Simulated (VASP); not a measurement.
# MnRh (Pm-3m) in VASP: notebook

The runs below take MnRh through single point, with PBE.

Program: VASP 6.6.1. These are calculated values, not measurements. Logs are shortened: lines on timing, memory, paths and dates and some standing lists are left out, and cuts for length are marked.

**1. Starting point**

The structure is cubic, space group Pm-3m (No. 221). The conventional cell has a = 3.044 Å, b = 3.044 Å, c = 3.044 Å, α = 90.00°, β = 90.00°, γ = 90.00°. Around Rh (site symmetry m-3m) lie 8 Mn at 2.64 Å. Mn (site symmetry m-3m) has 8 Rh at 2.64 Å as nearest neighbours.

**2. Single point, PBE, collinear spin, ferromagnetic start**

INCAR

```
ADDGRID  = True         
ALGO     = Normal         # electronic algorithm
EDIFF    = 1E-6           # SCF threshold, eV
ENCUT    = 450            # plane-wave cutoff, eV
GGA      = PE             # functional
ISIF     = 2              # what is computed and relaxed
ISMEAR   = 0              # smearing method
ISPIN    = 2              # spin polarisation
LASPH    = True           # aspherical terms in the spheres
LCHARG   = False          # write CHGCAR
LMAXMIX  = 4              # l up to which the mixer works
LORBIT   = 11             # projections on sites
LREAL    = False          # projectors in reciprocal space
LWAVE    = False          # write WAVECAR
MAGMOM   = 0.6 4          # initial moments
NELM     = 100            # most SCF steps
PREC     = Accurate       # precision mode
SIGMA    = 0.15           # smearing width, eV
```

KPOINTS

```
k-points
0
Gamma
  11 11 11
```

POSCAR

```
MnRh
1.0
    3.0440000000      0.0000000000      0.0000000000
    0.0000000000      3.0440000000      0.0000000000
    0.0000000000      0.0000000000      3.0440000000
Rh Mn
1 1
Direct
    0.5000000000      0.5000000000      0.5000000000
    0.0000000000      0.0000000000      0.0000000000
```

Potentials or basis: VASP PAW PBE potentials, release 64 (Rh, Mn).

Started as:

```sh
$ cat potpaw_PBE.64/Rh/POTCAR potpaw_PBE.64/Mn/POTCAR > POTCAR
$ mpirun -np 1 vasp_std > vasp.out
```

OUTCAR:

```text
EDIFF = 1E-6
   ENCUT = 450
   GGA = PE
   ISIF = 2
   ISMEAR = 0
   ISPIN = 2
   LASPH = True
   LORBIT = 11
   LREAL = False
   NELM = 100
   PREC = Accurate

 Found     56 irreducible k-points:

 Following reciprocal coordinates:
            Coordinates               Weight
  0.000000  0.000000  0.000000      1.000000
  0.090909  0.000000  0.000000      6.000000
  0.181818  0.000000  0.000000      6.000000
  0.272727  0.000000  0.000000      6.000000
  0.363636  0.000000  0.000000      6.000000
  0.454545  0.000000  0.000000      6.000000
   k-points           NKPTS =     56   k-points in BZ     NKDIM =     56   number of bands    NBANDS=     14
   number of dos      NEDOS =    301   number of ions     NIONS =      2
   total plane-waves  NPLWV =  13824
   dimension x,y,z NGX =    24 NGY =   24 NGZ =   24
   dimension x,y,z NGXF=    48 NGYF=   48 NGZF=   48
   ions per type =               1   1
   NGX,Y,Z   is equivalent  to a cutoff of  13.11, 13.11, 13.11 a.u.
   NGXF,Y,Z  is equivalent  to a cutoff of  26.21, 26.21, 26.21 a.u.
 SYSTEM =  unknown system
   PREC   = accura    normal or accurate (medium, high low for compatibility)
   ISTART =      0    job   : 0-new  1-cont  2-samecut
   ICHARG =      2    charge: 1-file 2-atom 10-const
   ISPIN  =      2    spin polarized calculation?
   LNONCOLLINEAR =      F non collinear calculations
   LSORBIT =      F    spin-orbit coupling
   LASPH  =      T    aspherical Exc in radial PAW
   ENCUT  =  450.0 eV  33.07 Ry    5.75 a.u.   5.27  5.27  5.27*2*pi/ulx,y,z
   NELM   =    100;   NELMIN=  2; NELMDL= -5     # of ELM steps
   EDIFF  = 0.1E-05   stopping-criterion for ELM
   LREAL  =      F    real-space projection
   EDIFFG = 0.1E-04   stopping-criterion for IOM
   NSW    =      0    number of steps for IOM
   IBRION =     -1    ionic relax: 0-MD 1-quasi-New 2-CG
   NFREE  =      0    steps in history (QN), initial steepest desc. (CG)
   ISIF   =      2    stress and relaxation
   ISYM   =      2    0-nonsym 1-usesym 2-fastsym
   POTIM  = 0.5000    time-step for ionic-motion
   TEBEG  =    0.0;   TEEND  =   0.0 temperature during run
   PSTRESS=    0.0 pullay stress
   NELECT =      16.0000    total number of electrons
   NUPDOWN=      -1.0000    fix difference up-down
   EMIN   =  10.00;   EMAX   =-10.00  energy-range for DOS
   EFERMI =   0.00;   METHOD = LEGACY
   ISMEAR =     0;   SIGMA  =   0.15  broadening in eV -4-tet -1-fermi 0-gaus
   EFERMI_NEDOS =   21; number of points for ismear=-14 and -15
   IALGO  =     38    algorithm
   IMIX   =      4    mixing-type and parameters
     AMIX     =   0.40;   BMIX     =  1.00
     AMIX_MAG =   1.60;   BMIX_MAG =  1.00
  volume/ion in A,a.u.               =      14.10        95.17
  Fermi-wavevector in a.u.,A,eV,Ry     =   1.355200  2.560957 24.988025  1.836568
  Thomas-Fermi vector in A             =   2.482308
   LORBIT       =     11    0 simple, 1 ext, 2 COOP (PROOUT), +10 PAW based schemes
   GGA     = PE    functional components
   LHFCALC =     F    Hartree Fock is set to
   AEXX    =    0.0000 exact exchange contribution
   IVDW    =     0    specifies the selected vdW correction
   LEPSILON=     F    determine dielectric tensor
   LRPA    =     F    only Hartree local field effects (RPA)
 spin polarized calculation
 Gauss-broadening in eV      SIGMA  =   0.15
[... 27 lines left out ...]
  band No.  band energies     occupation
      1       0.2999      1.00000
      2       2.8667      1.00000
      3       2.8667      1.00000
      4       5.4421      1.00000
      5       5.4421      1.00000
      6       5.4421      1.00000
      7       6.9459      1.00000
      8       6.9459      1.00000
      9       8.3292      0.00506
     10       8.3292      0.00506
     11       8.3292      0.00506
     12      16.6914      0.00000
     13      16.6914      0.00000
     14      16.6914      0.00000
[... 71 lines left out ...]
      1       3.1992      1.00000
      2       3.8704      1.00000
      3       4.4462      1.00000
      4       5.1418      1.00000
      5       5.8062      1.00000
      6       5.8062      1.00000
      7       6.1302      1.00000
      8       6.1302      1.00000
      9       6.4615      1.00000
     10       7.1707      1.00000
     11       7.7561      0.99768
     12       9.2962      0.00000
     13      22.2708      0.00000
     14      22.9249      0.00000

 [... further k-points ...]

 spin component 2

 k-point     1 :       0.0000    0.0000    0.0000
  band No.  band energies     occupation
      1       0.6981      1.00000
      2       3.9129      1.00000
      3       3.9129      1.00000
      4       6.6493      1.00000
      5       6.6494      1.00000
      6       6.6494      1.00000
      7       9.7198      0.00000
      8       9.7199      0.00000
      9      10.6210      0.00000
     10      10.6211      0.00000
     11      10.6211      0.00000
     12      17.1882      0.00000
     13      17.1882      0.00000
     14      17.1882      0.00000
[... 71 lines left out ...]
      1       3.5353      1.00000
      2       4.9464      1.00000
      3       5.0290      1.00000
      4       6.1916      1.00000
      5       6.1916      1.00000
      6       7.3179      1.00000
      7       8.1577      0.16996
      8       8.9346      0.00000
      9       8.9346      0.00000
     10       9.7212      0.00000
     11       9.7643      0.00000
     12      11.1833      0.00000
     13      23.5067      0.00000
     14      23.6656      0.00000

 [... further k-points ...]
[... 5 lines left out ...]
  --------------------------------------------------------------------------------------
  -------------------------------------------------------------------------------------
  Total       -0.4586125     -0.4586125     -0.4586125      0.0000000     -0.0000000     -0.0000000
  in kB      -26.0508875    -26.0508875    -26.0508875      0.0000000     -0.0000000     -0.0000000
  external PRESSURE =     -26.0508875 kB  Pullay stress =       0.0000000 kB

 VOLUME and BASIS-vectors are now :
 -----------------------------------------------------------------------------
  energy-cutoff  :      450.00
  volume of cell :       28.21
      direct lattice vectors                 reciprocal lattice vectors
     3.044000000  0.000000000  0.000000000     0.328515112  0.000000000  0.000000000
     0.000000000  3.044000000  0.000000000     0.000000000  0.328515112  0.000000000
     0.000000000  0.000000000  3.044000000     0.000000000  0.000000000  0.328515112

 POSITION                                       TOTAL-FORCE (eV/Angst)
 -----------------------------------------------------------------------------------
      1.52200      1.52200      1.52200         0.000000      0.000000      0.000000
      0.00000      0.00000      0.00000         0.000000      0.000000      0.000000
 -----------------------------------------------------------------------------------
    total drift:                                0.000000      0.000000     -0.000000

  FREE ENERGIE OF THE ION-ELECTRON SYSTEM (eV)
  ---------------------------------------------------
  free  energy   TOTEN  =       -16.5842092517 eV

  energy  without entropy=      -16.5648283445  energy(sigma->0) =      -16.57451880

 total charge

# of ion       s       p       d       tot
------------------------------------------
    1        0.477   0.501   7.438   8.416
    2        0.350   0.335   4.917   5.601
--------------------------------------------------
tot          0.827   0.836  12.354  14.017

 magnetization (x)

# of ion       s       p       d       tot
------------------------------------------
    1       -0.023  -0.025   0.524   0.475
    2        0.022   0.010   3.447   3.479
--------------------------------------------------
tot         -0.001  -0.015   3.970   3.954
```

stdout:

```text
POSCAR found type information on POSCAR RhMn
 POSCAR found :  2 types and       2 ions
 scaLAPACK will be used
 LDA part: xc-table for (Slater+PW92), standard interpolation
 POSCAR, INCAR and KPOINTS ok, starting setup
 FFT: planning ... GRIDC
 FFT: planning ... GRID_SOFT
 FFT: planning ... GRID
 WAVECAR not read
 entering main loop
```

It took 34 s on 1 thread of Intel Xeon Platinum 8488C (Sapphire Rapids), shared host; peak memory 0.24 GiB.

The run converged, but some of its settings lie outside the range that counts as converged, so its numbers aren't taken as properties of the crystal.

Results:

```yaml
Free_energy: -16.5842 eV
Pressure: -2.6 GPa
Band_gap_on_the_k_mesh: none (metal or under the smearing width)
Net_moment: 4.08 μB per cell
Site_moments: Rh +0.47; Mn +3.48 μB
Valence_electrons_inside_the_program's_atomic_spheres: Rh 8.42; Mn 5.60
```

**3. Single point, PBE, collinear spin, ferromagnetic start**

INCAR is that of step 2.

KPOINTS is that of step 2.

POSCAR

```
MnRh
1.0
    3.0440000000      0.0000000000      0.0000000000
    0.0000000000      3.0440000000      0.0000000000
    0.0000000000      0.0000000000      3.0440000000
Rh Mn
1 1
Direct
    0.5066550000      0.5293760000      0.4957500000
    0.0262590000      0.0024920000      0.0073970000
```

Potentials or basis: VASP PAW PBE potentials, release 64 (Rh, Mn).

Started as:

```sh
$ cat potpaw_PBE.64/Rh/POTCAR potpaw_PBE.64/Mn/POTCAR > POTCAR
$ mpirun -np 1 vasp_std > vasp.out
```

Wall time 3.1 min (1 thread of Intel Xeon Platinum 8488C (Sapphire Rapids), shared host); peak memory 0.53 GiB.

These settings aren't checked as converged: the numbers below hold their error.

Results:

- Free energy: -16.5508 eV
- Pressure: -1.9 GPa
- Largest force: 0.628 eV/Å
- Band gap on the k mesh: none (metal or under the smearing width)
- Net moment: 4.07 μB per cell
- Site moments: Rh +0.48; Mn +3.47 μB
- Valence electrons inside the program's atomic spheres: Rh 8.42; Mn 5.61

**4. For comparison**

An earlier run on the cell as given: functional PBE; potentials or basis VASP PAW PBE potentials, release 64 (Rh_pv, Mn_pv); cutoff 520 eV; k mesh 9 × 9 × 9; occupations fermi-dirac, width 0.05 eV; collinear spin, ferromagnetic start; starting moments [0.6, 4.0] μB.

- Pressure: -1.9 GPa
- Band gap on the k mesh: none (metal or under the smearing width)
- Net moment: 4.09 μB per cell
- Site moments: Rh +0.50; Mn +3.50 μB
- Valence electrons inside the program's atomic spheres: Rh 13.80; Mn 11.55
